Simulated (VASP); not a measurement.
# BN: relaxation of the cell

BN, F-43m (no. 216), 2 atoms in the cell. LDA; PAW potentials N, B (LDA set).

## Input

INCAR.step1:
```
PREC = Accurate
ENCUT = 720
EDIFF = 1E-8
ISMEAR = 0
SIGMA = 0.02
LREAL = F
LASPH = T
ALGO = Normal
NELM = 120
LWAVE = F
LCHARG = F
GGA = CA
IBRION = 2
ISIF = 3
NSW = 60
EDIFFG = -0.005
KPAR = 4
```

INCAR.step2, as INCAR.step1 but for:
```
- IBRION = 2
- EDIFFG = -0.005
+ IBRION = 1
+ EDIFFG = -0.001
```

KPOINTS:
```
k-points
0
Gamma
  14 14 14
```

POSCAR.step1:
```
BN
1.0
    0.0000000000      1.8130010000      1.8130010000
    1.8130010000      0.0000000000      1.8130010000
    1.8130010000      1.8130010000      0.0000000000
N B
1 1
Direct
    0.2500000000      0.2500000000      0.2500000000
    0.0000000000      0.0000000000      0.0000000000
```

Commands (each step's output is kept before the next begins):
```
cat potpaw_LDA.64/N/POTCAR potpaw_LDA.64/B/POTCAR > POTCAR
cp INCAR.step1 INCAR
cp POSCAR.step1 POSCAR
mpirun -np 4 vasp_std > vasp.out
cp CONTCAR POSCAR
cp INCAR.step2 INCAR
mpirun -np 4 vasp_std > vasp.out
```

## Result

- Volume (A^3): 11.494
- Pressure left (GPa): 0.00
- Ionic steps: 6
- SCF steps in all: 52

Ionic steps (each pass sets up its plane waves anew for its first cell):

| Pass | Step | Energy (eV) | Volume (A^3/atom) | Pressure (GPa) | SCF steps |
|---|---|---|---|---|---|
| 1 | 1 | -19.40232 | 5.9593 | -13.69 | 13 |
| 1 | 2 | -19.39906 | 5.5310 | 16.65 | 8 |
| 1 | 3 | -19.42091 | 5.7491 | -0.11 | 8 |
| 2 | 4 | -19.41997 | 5.7491 | -0.14 | 13 |
| 2 | 5 | -19.41997 | 5.7449 | 0.16 | 5 |
| 2 | 6 | -19.41998 | 5.7471 | -0.00 | 5 |

The volume after each pass is 5.7491, 5.7471 A^3/atom.

VASP 6.6.1 took 14 s on 4 cores (Intel Xeon Platinum 8259CL @ 2.50GHz (Skylake/Cascade Lake)), a shared host.
